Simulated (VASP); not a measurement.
# BeOs3: accuracy against cost in the SCF solver and smearing, part 2 of 5

How sensitive are energy, pressure and forces of BeOs3 to the SCF solver and smearing? The atoms are off their equilibrium sites, so that forces can be compared too. The series runs use PBEsol, on a cell relaxed with PBE. The cell is invented: it takes the structure of a Materials Project entry for MgRh3 (space group 44 there), with all of its atoms replaced by other elements, volume scaled by an estimate. It may not be a known or stable phase.

VASP 6.6.1, plane waves and PAW; the level of theory is named at each step.

So far. Step 2 (Relaxation of the start cell): It ends with a largest force of 0.008 eV/Å and a pressure of -0.02 GPa. The relaxed cell has a, b, c = 2.731, 8.700, 4.546 Å (conventional setting).

## Step 3: Second relaxation

Level of this step: PBE; plane waves and PAW (Os, Be); invented cell (VASP).

The basis stayed that of the start cell while the cell moved. A rerun from the cell reached resets it; the error of the finite cutoff stays.

The input, INCAR:

```
SYSTEM = BeOs3
PREC = Accurate
ENCUT = 400
EDIFF = 1E-06
NELM = 100
ISMEAR = -1
SIGMA = 0.05
LREAL = .FALSE.
ALGO = Normal
GGA = PE
LORBIT = 11
LWAVE = .FALSE.
LCHARG = .FALSE.
KPAR = 2
IBRION = 2
NSW = 60
ISIF = 3
EDIFFG = -0.01
```

The input, POSCAR:

```
BeOs3
1.0
   -1.3656917466      4.3500070663      2.2731206670
    1.3656917466     -4.3500070663      2.2731206670
    1.3656917466      4.3500070663     -2.2731206670
Os Be
3 1
Direct
    0.7356668091      0.0016502438      0.7340165652
    0.2676336786      0.0016502438      0.2659834348
    0.6830547435      0.6830547435      0.0000000000
    0.1469827588      0.6469827588      0.5000000000
```

The input, KPOINTS:

```
Automatic mesh
0
Gamma
8 8 8
0 0 0
```

PAW data sets: Os and Be (PBE family, release 64).

Command:

```console
> mpirun -np 2 vasp_std
```

The log of the run:

```text
[... set-up lines as in an earlier step ...]
 entering main loop
       N       E                     dE             d eps       ncg     rms          rms(c)
DAV:   1     0.126190851748E+03    0.12619E+03   -0.10502E+04  3230   0.116E+03
DAV:   2    -0.251140353327E+02   -0.15130E+03   -0.14713E+03  3406   0.399E+02
DAV:   3    -0.389561783820E+02   -0.13842E+02   -0.13344E+02  4817   0.797E+01
DAV:   4    -0.393331985029E+02   -0.37702E+00   -0.37502E+00  3896   0.163E+01
DAV:   5    -0.393406603590E+02   -0.74619E-02   -0.74505E-02  4873   0.199E+00    0.271E+01
DAV:   6    -0.371528387146E+02    0.21878E+01   -0.76581E+00  4667   0.180E+01    0.111E+01
DAV:   7    -0.370574888733E+02    0.95350E-01   -0.34140E+00  5231   0.141E+01    0.527E+00
DAV:   8    -0.368108740476E+02    0.24661E+00   -0.17461E+00  5488   0.111E+01    0.211E+00
DAV:   9    -0.367879199761E+02    0.22954E-01   -0.12632E-01  4192   0.271E+00    0.445E-01
DAV:  10    -0.367875007888E+02    0.41919E-03   -0.11505E-02  4926   0.790E-01    0.167E-01
DAV:  11    -0.367871021101E+02    0.39868E-03   -0.27904E-03  5091   0.461E-01    0.507E-02
DAV:  12    -0.367871100074E+02   -0.78973E-05   -0.10678E-04  3530   0.950E-02    0.119E-02
DAV:  13    -0.367871095061E+02    0.50134E-06   -0.95237E-06  4317   0.265E-02
   1 F= -.36787110E+02 E0= -.36775469E+02  d E =-.367871E+02
 curvature:   0.00 expect dE= 0.000E+00 dE for cont linesearch  0.000E+00
 trial: gam= 0.00000 g(F)=  0.301E-05 g(S)=  0.422E-03 ort = 0.000E+00 (trialstep = 0.100E+01)
 search vector abs. value=  0.425E-03
 bond charge predicted
       N       E                     dE             d eps       ncg     rms          rms(c)
DAV:   1    -0.367884210683E+02   -0.13111E-02   -0.41490E-02  3325   0.148E+00    0.432E-01
DAV:   2    -0.367868500683E+02    0.15710E-02   -0.42817E-03  3576   0.487E-01    0.172E-01
DAV:   3    -0.367867809098E+02    0.69158E-04   -0.16240E-03  5124   0.315E-01    0.700E-02
DAV:   4    -0.367867075376E+02    0.73372E-04   -0.57991E-04  5378   0.198E-01    0.206E-02
DAV:   5    -0.367867030030E+02    0.45346E-05   -0.80197E-05  4220   0.552E-02    0.107E-02
DAV:   6    -0.367867023515E+02    0.65149E-06   -0.89479E-06  4107   0.254E-02
   2 F= -.36786702E+02 E0= -.36774990E+02  d E =0.407155E-03
[...]
3 F= -.36787159E+02 E0= -.36775500E+02  d E =-.490531E-04
[...]
4 F= -.36787159E+02 E0= -.36775499E+02  d E =-.493743E-04
[...]
5 F= -.36787151E+02 E0= -.36775486E+02  d E =-.419305E-04
[...]
6 F= -.36787158E+02 E0= -.36775497E+02  d E =-.484300E-04
[...]
7 F= -.36787158E+02 E0= -.36775498E+02  d E =-.488898E-04
 curvature:  -0.03 expect dE=-0.645E-06 dE for cont linesearch -0.751E-07
 ZBRENT: accuracy reached
 trial: gam= 0.11635 g(F)=  0.123E-04 g(S)=  0.655E-05 ort =-0.306E-04 (trialstep = 0.855E+00)
 search vector abs. value=  0.175E-04
 bond charge predicted
       N       E                     dE             d eps       ncg     rms          rms(c)
DAV:   1    -0.367871700507E+02   -0.11714E-04   -0.24915E-03  3232   0.323E-01    0.106E-02
DAV:   2    -0.367871683647E+02    0.16860E-05   -0.23788E-05  4831   0.462E-02    0.666E-03
DAV:   3    -0.367871677735E+02    0.59121E-06   -0.72582E-06  3227   0.233E-02
   8 F= -.36787168E+02 E0= -.36775516E+02  d E =-.937758E-05
 trial-energy change:   -0.000009  1 .order   -0.000010   -0.000013   -0.000006
 step:   1.6623(harm=  1.6623)  dis= 0.00086  next Energy=   -36.787171 (dE=-0.127E-04)
 reached required accuracy - stopping structural energy minimisation
```

Wall time 2.2 min (2 MPI ranks of AMD EPYC 9R14 (Zen 4), shared host); peak memory 0.43 GiB; 4.3 min of CPU time.

From OUTCAR (step 3):

```text
  LATTYP: Found a body centered orthorhombic cell.
 ALAT       =     2.7313834932
 B/A-ratio  =     1.6644463677
 C/A-ratio  =     3.1852041847

The static configuration has the point symmetry C_2v.

 Found     95 irreducible k-points:

   dimension x,y,z NGX =    36 NGY =   36 NGZ =   36
   dimension x,y,z NGXF=    72 NGYF=   72 NGZF=   72

   ENCUT  =  400.0 eV  29.40 Ry    5.42 a.u.   8.31  8.31  8.31*2*pi/ulx,y,z

   NELECT =      26.0000    total number of electrons

 E-fermi :   7.8047

 k-point     1 :       0.0000    0.0000    0.0000
  band No.  band energies     occupation
    ...
      8       5.9061      2.00000
      9       6.4266      2.00000
     10       6.5507      2.00000
     11       6.6045      2.00000
     12       6.8087      2.00000
     13       8.1291      0.00304
     14       8.1675      0.00141
     15       9.0436      0.00000
     16       9.2471      0.00000
     17       9.3789      0.00000

 k-point     2 :       0.1250   -0.0000    0.0000
  band No.  band energies     occupation
    ...
      8       5.7227      2.00000
      9       6.1405      2.00000
     10       6.2801      2.00000
     11       6.4220      2.00000
     12       6.8785      2.00000
     13       8.1281      0.00310
     14       8.2499      0.00027
     15       8.7514      0.00000
     16       9.3786      0.00000
     17       9.3852      0.00000

  Total       -0.0082894      0.0192110     -0.0267120      0.0000000      0.0000000      0.0000000
  in kB       -0.2456014      0.5691909     -0.7914332      0.0000000      0.0000000      0.0000000
  external PRESSURE =      -0.1559479 kB  Pullay stress =       0.0000000 kB

  energy-cutoff  :      400.00
  volume of cell :       54.08
      direct lattice vectors                 reciprocal lattice vectors
    -1.366456913  4.351686441  2.273469917     0.000000000  0.114897984  0.219928136
     1.366456913 -4.351686441  2.273469917     0.365909818  0.000000000  0.219928136
     1.366456913  4.351686441 -2.273469917     0.365909818  0.114897984  0.000000000

 POSITION                                       TOTAL-FORCE (eV/Angst)
 -----------------------------------------------------------------------------------
     -0.00000      6.38791      0.00766        -0.000000     -0.003833      0.000364
      0.00000      2.31546      0.00766         0.000000      0.003833      0.000364
      0.00000      0.00000      3.10553        -0.000000     -0.000000      0.001014
      1.36646      0.00000      0.66829         0.000000     -0.000000     -0.001742
 -----------------------------------------------------------------------------------
    total drift:                               -0.000000     -0.000000      0.000286

  FREE ENERGIE OF THE ION-ELECTRON SYSTEM (eV)
  ---------------------------------------------------
  free  energy   TOTEN  =       -36.7871677735 eV

  energy  without entropy=      -36.7638641105  energy(sigma->0) =      -36.77551594

 total charge
# of ion       s       p       d       tot
------------------------------------------
    1        0.675   0.732   6.036   7.443
    2        0.675   0.732   6.036   7.443
    3        0.675   0.719   6.066   7.460
    4        0.354   0.539   0.000   0.894
--------------------------------------------------
tot          2.379   2.722  18.138  23.239

[... 3 parts as in an earlier step ...]

[... 7 further parts left out ...]
```

CONTCAR:

```
BeOs3
   1.00000000000000
    -1.3664569132739974    4.3516864410072715    2.2734699165386449
     1.3664569132739974   -4.3516864410072715    2.2734699165386449
     1.3664569132739974    4.3516864410072715   -2.2734699165386449
  Os              Be
     3     1
Direct
     0.7356425760077057    0.0016841506989298    0.7339584252087741
     0.2677257254901557    0.0016841506989298    0.2660415747912259
     0.6829936720830065    0.6829936720830065    0.0000000000000000
     0.1469760164191360    0.6469760164191359    0.5000000000000000
```

Little changed from the start: no atom moved by 0.005 Å and no cell edge by 0.1 %.

Numbers from this step:

```yaml
free_energy_toten: -36.79 eV
energy_at_zero_smearing: -36.78 eV
fermi_energy: 7.805 eV
pressure: -0.01559 GPa
scf_cycles_over_all_ionic_steps: 40
```

It ends with a largest force of 0.004 eV/Å and a pressure of -0.02 GPa. The volume moved by only 0.11 %, so the volume is settled.

## Step 4: SCF solver: ALGO = Normal

This step: PBEsol; plane waves and PAW (Os, Be); invented cell (VASP 6.6.1).

All solvers should reach one answer; they differ in cycles and robustness. PBEsol restores the gradient expansion of exchange and is tuned for the cells of solids.

Changes to INCAR since step 3:

```diff
@@ -9,3 +9,3 @@
 ALGO = Normal
-GGA = PE
+GGA = PS
 LORBIT = 11
@@ -14,5 +14,2 @@
 KPAR = 2
-IBRION = 2
-NSW = 60
-ISIF = 3
-EDIFFG = -0.01
+ISIF = 2
```

The input, POSCAR:

```
BeOs3
1.0
   -1.3664569133      4.3516864410      2.2734699165
    1.3664569133     -4.3516864410      2.2734699165
    1.3664569133      4.3516864410     -2.2734699165
Os Be
3 1
Direct
    0.7281230000      0.0025310000      0.7418340000
    0.2645100000     -0.0014330000      0.2696020000
    0.6890260000      0.6871380000     -0.0003980000
    0.1554780000      0.6490780000      0.4984420000
```

The input, KPOINTS:

```
Automatic mesh
0
Gamma
5 8 7
0 0 0
```

The structure was displaced a little from the last result, to break its symmetry.

Command:

```console
> mpirun -np 2 vasp_std
```

The log of the run:

```text
[banner, memory and clock lines left out]
running    2 mpi-ranks, on    1 nodes
 distrk:  each k-point on    1 cores,    2 groups
 distr:  one band on    1 cores,    1 groups

 POSCAR found type information on POSCAR OsBe
 POSCAR found :  2 types and       4 ions
|                                                                             |
|               ----> ADVICE to this user running VASP <----                  |
|                                                                             |
|     You enforced a specific xc type in the INCAR file but a different       |
|     [... a line on the potential file left out ...]
|     I HOPE YOU KNOW WHAT YOU ARE DOING!                                     |
|                                                                             |

 LDA part: xc-table for (Slater+PW92), standard interpolation
|                                                                             |
|           W    W    AA    RRRRR   N    N  II  N    N   GGGG   !!!           |
|           W    W   A  A   R    R  NN   N  II  NN   N  G    G  !!!           |
|           W    W  A    A  R    R  N N  N  II  N N  N  G       !!!           |
|           W WW W  AAAAAA  RRRRR   N  N N  II  N  N N  G  GGG   !            |
|           WW  WW  A    A  R   R   N   NN  II  N   NN  G    G                |
|           W    W  A    A  R    R  N    N  II  N    N   GGGG   !!!           |
|                                                                             |
|     Your reciprocal lattice and k-lattice belong to different lattice       |
|     classes:                                                                |
|                                                                             |
|        The reciprocal lattice is face-centered orthorhombic,                |
|        whereas your k-lattice is triclinic.                                 |
|                                                                             |
|     Results are often still useful ...                                      |
|                                                                             |

 POSCAR, INCAR and KPOINTS ok, starting setup
 FFT: planning ... GRIDC
 FFT: planning ... GRID_SOFT
 FFT: planning ... GRID
 WAVECAR not read
 entering main loop
       N       E                     dE             d eps       ncg     rms          rms(c)
DAV:   1     0.122878509747E+03    0.12288E+03   -0.10501E+04  4794   0.116E+03
DAV:   2    -0.284923196801E+02   -0.15137E+03   -0.14726E+03  5041   0.398E+02
DAV:   3    -0.422370652326E+02   -0.13745E+02   -0.13253E+02  7071   0.799E+01
DAV:   4    -0.425971466095E+02   -0.36008E+00   -0.35776E+00  5832   0.163E+01
DAV:   5    -0.426044305917E+02   -0.72840E-02   -0.72660E-02  7191   0.194E+00    0.278E+01
DAV:   6    -0.402710141503E+02    0.23334E+01   -0.78502E+00  6939   0.185E+01    0.112E+01
DAV:   7    -0.401141868880E+02    0.15683E+00   -0.29412E+00  7768   0.132E+01    0.483E+00
DAV:   8    -0.399136492514E+02    0.20054E+00   -0.14880E+00  8216   0.103E+01    0.204E+00
DAV:   9    -0.398892014204E+02    0.24448E-01   -0.12031E-01  6462   0.266E+00    0.437E-01
DAV:  10    -0.398886991923E+02    0.50223E-03   -0.10093E-02  7369   0.750E-01    0.151E-01
DAV:  11    -0.398883576429E+02    0.34155E-03   -0.21889E-03  7563   0.413E-01    0.535E-02
DAV:  12    -0.398883568297E+02    0.81324E-06   -0.14506E-04  6918   0.107E-01    0.359E-02
DAV:  13    -0.398883555410E+02    0.12887E-05   -0.27927E-05  6961   0.492E-02    0.615E-03
DAV:  14    -0.398883540207E+02    0.15203E-05   -0.32584E-06  3218   0.170E-02    0.359E-03
DAV:  15    -0.398883538205E+02    0.20024E-06   -0.44451E-07  2669   0.738E-03
   1 F= -.39888354E+02 E0= -.39877498E+02  d E =-.217107E-01
```

Elapsed: 72 s, on 2 MPI ranks; peak memory 0.46 GiB.

Parts of OUTCAR (step 4):

```text
  LATTYP: Found a body centered orthorhombic cell.
 ALAT       =     2.7329138266
 B/A-ratio  =     1.6637699253
 C/A-ratio  =     3.1846495844

 Subroutine GETGRP returns: Found  1 space group operations
 (whereof  1 operations were pure point group operations)

The static configuration has the point symmetry C_1 .

 Found    141 irreducible k-points:

   k-points           NKPTS =    141   k-points in BZ     NKDIM =    141   number of bands    NBANDS=     17

   NELECT =      26.0000    total number of electrons

 E-fermi :   7.6614

 k-point     1 :       0.0000    0.0000    0.0000
  band No.  band energies     occupation
    ...
      8       5.7284      2.00000
      9       6.4015      2.00000
     10       6.4153      2.00000
     11       6.5632      2.00000
     12       6.6762      2.00000
     13       7.9076      0.01444
     14       8.0369      0.00109
     15       8.7923      0.00000
     16       9.1053      0.00000
     17       9.2015      0.00000

 k-point     2 :       0.2000    0.0000   -0.0000
  band No.  band energies     occupation
    ...
      9       5.6036      2.00000
     10       5.9618      2.00000
     11       6.1157      2.00000
     12       6.7950      2.00000
     13       7.5617      1.76038
     14       8.1905      0.00005
     15       8.4703      0.00000
     16       9.1304      0.00000
     17       9.3872      0.00000

  Total       -3.2432304     -2.4504662     -2.7779023     -0.0910707     -0.0581161      0.0502907
  in kB      -96.0916498    -72.6033332    -82.3047333     -2.6982765     -1.7218867      1.4900328
  external PRESSURE =     -83.6665721 kB  Pullay stress =       0.0000000 kB

  energy-cutoff  :      400.00
  volume of cell :       54.08
      direct lattice vectors                 reciprocal lattice vectors
    -1.366456913  4.351686441  2.273469916     0.000000000  0.114897984  0.219928136
     1.366456913 -4.351686441  2.273469916     0.365909818  0.000000000  0.219928136
     1.366456913  4.351686441 -2.273469916     0.365909818  0.114897984  0.000000000

 POSITION                                       TOTAL-FORCE (eV/Angst)
 -----------------------------------------------------------------------------------
      0.02219      6.38578     -0.02542        -0.169881     -0.044359      0.368672
      1.37146     -2.02116      2.25864        -0.002825      0.072408      0.112760
      1.36333      4.35817      0.85610         0.149830      0.026886     -0.416956
      1.35558      0.02107      0.69594         0.022877     -0.054935     -0.064475
 -----------------------------------------------------------------------------------
    total drift:                               -0.000005     -0.000033     -0.000021

  FREE ENERGIE OF THE ION-ELECTRON SYSTEM (eV)
  ---------------------------------------------------
  free  energy   TOTEN  =       -39.8883538205 eV

  energy  without entropy=      -39.8666431326  energy(sigma->0) =      -39.87749848

 total charge
# of ion       s       p       d       tot
------------------------------------------
    1        0.672   0.728   6.036   7.436
    2        0.672   0.730   6.035   7.437
    3        0.672   0.715   6.067   7.454
    4        0.353   0.543   0.000   0.896
--------------------------------------------------
tot          2.368   2.716  18.138  23.223

[... 2 parts as in an earlier step ...]

[... 7 further parts left out ...]
```

The k-mesh is coarse for a metal. The PAW data sets were made with PBE, which is usual practice but a small mismatch for other functionals.

Numbers from this step:

```
SCF cycles              : 15
irreducible k-points    : 141
symmetry operations     : 1
free energy (TOTEN)     : -39.89 eV
energy at zero smearing : -39.88 eV
Fermi energy            : 7.661 eV
pressure                : -8.367 GPa
```

The series starts at -9.9694 eV an atom and -8.37 GPa, after 15 cycles in 72 s.

## Step 5: SCF solver: ALGO = Fast

Changes to INCAR since step 4:

```diff
@@ -8,3 +8,3 @@
 LREAL = .FALSE.
-ALGO = Normal
+ALGO = Fast
 GGA = PS
```

POSCAR is that of step 4.

KPOINTS is that of step 4.

Command:

```console
> mpirun -np 2 vasp_std
```

The log of the run:

```text
[banner, memory and clock lines left out]
running    2 mpi-ranks, on    1 nodes
[...]
[... a notice as in an earlier step ...]

 LDA part: xc-table for (Slater+PW92), standard interpolation
 [... a notice as in an earlier step ...]

 POSCAR, INCAR and KPOINTS ok, starting setup
[...]
entering main loop
       N       E                     dE             d eps       ncg     rms          rms(c)
[... 5 cycles as in an earlier step ...]
RMM:   6    -0.401028123596E+02    0.25016E+01   -0.49668E+00  5064   0.157E+01    0.913E+00
RMM:   7    -0.400191401249E+02    0.83672E-01   -0.45550E+00  5450   0.122E+01    0.420E+00
RMM:   8    -0.399307806954E+02    0.88359E-01   -0.75687E-01  5587   0.823E+00    0.323E+00
RMM:   9    -0.399301376196E+02    0.64308E-03   -0.25846E-01  6598   0.273E+00    0.256E+00
[...]
RMM:  17    -0.398883586551E+02    0.96019E-05   -0.21186E-05  6129   0.319E-02    0.607E-02
RMM:  18    -0.398883534737E+02    0.51814E-05   -0.21749E-05  5974   0.246E-02    0.320E-02
RMM:  19    -0.398883532500E+02    0.22370E-06   -0.88871E-06  5087   0.154E-02
   1 F= -.39888353E+02 E0= -.39877499E+02  d E =-.217082E-01
```

The job ended after 92 s (2 MPI ranks; peak memory 0.47 GiB; 3 min of CPU time).

From OUTCAR (step 5):

```text
  Total       -3.2521815     -2.4605132     -2.7845016     -0.0910868     -0.0582154      0.0502878
  in kB      -96.3568559    -72.9010099    -82.5002584     -2.6987542     -1.7248264      1.4899468
  external PRESSURE =     -83.9193747 kB  Pullay stress =       0.0000000 kB

 POSITION                                       TOTAL-FORCE (eV/Angst)
 -----------------------------------------------------------------------------------
      0.02219      6.38578     -0.02542        -0.169902     -0.044295      0.368629
      1.37146     -2.02116      2.25864        -0.002827      0.072381      0.112763
      1.36333      4.35817      0.85610         0.149858      0.026866     -0.416857
      1.35558      0.02107      0.69594         0.022871     -0.054952     -0.064534
 -----------------------------------------------------------------------------------
    total drift:                               -0.000006     -0.000025     -0.000141

  FREE ENERGIE OF THE ION-ELECTRON SYSTEM (eV)
  ---------------------------------------------------
  free  energy   TOTEN  =       -39.8883532500 eV

  energy  without entropy=      -39.8666450867  energy(sigma->0) =      -39.87749917

[... 2 parts as in an earlier step ...]

[... 1 further part left out ...]
[key lines of the parts left out:]
E-fermi :   7.6615
```

Against the first of the series the energy stays within 0.01 meV an atom; the pressure moves by -0.03 GPa, after 19 cycles in 92 s.

(Part 2 of 5 ends here.)

[Lines on the potential files, build, host, timing and source positions are cut from VASP's logs without a mark.]

[Logs are printed without paths, hosts, clocks, repeated set-up lines and the standing remarks that a program may print on its own settings, such as how far it seeks lower states.]

[Hosts, paths, dates, database ids (printed as entryN), source tags and the programs' standing remarks are cut or masked in the printed files.]

[A measured line is paired with the nearest computed mode of its activity, which favours agreement.]

[In band tables of VASP the shares of atoms and orbitals are scaled to a sum of 1 inside the atoms' spheres.]
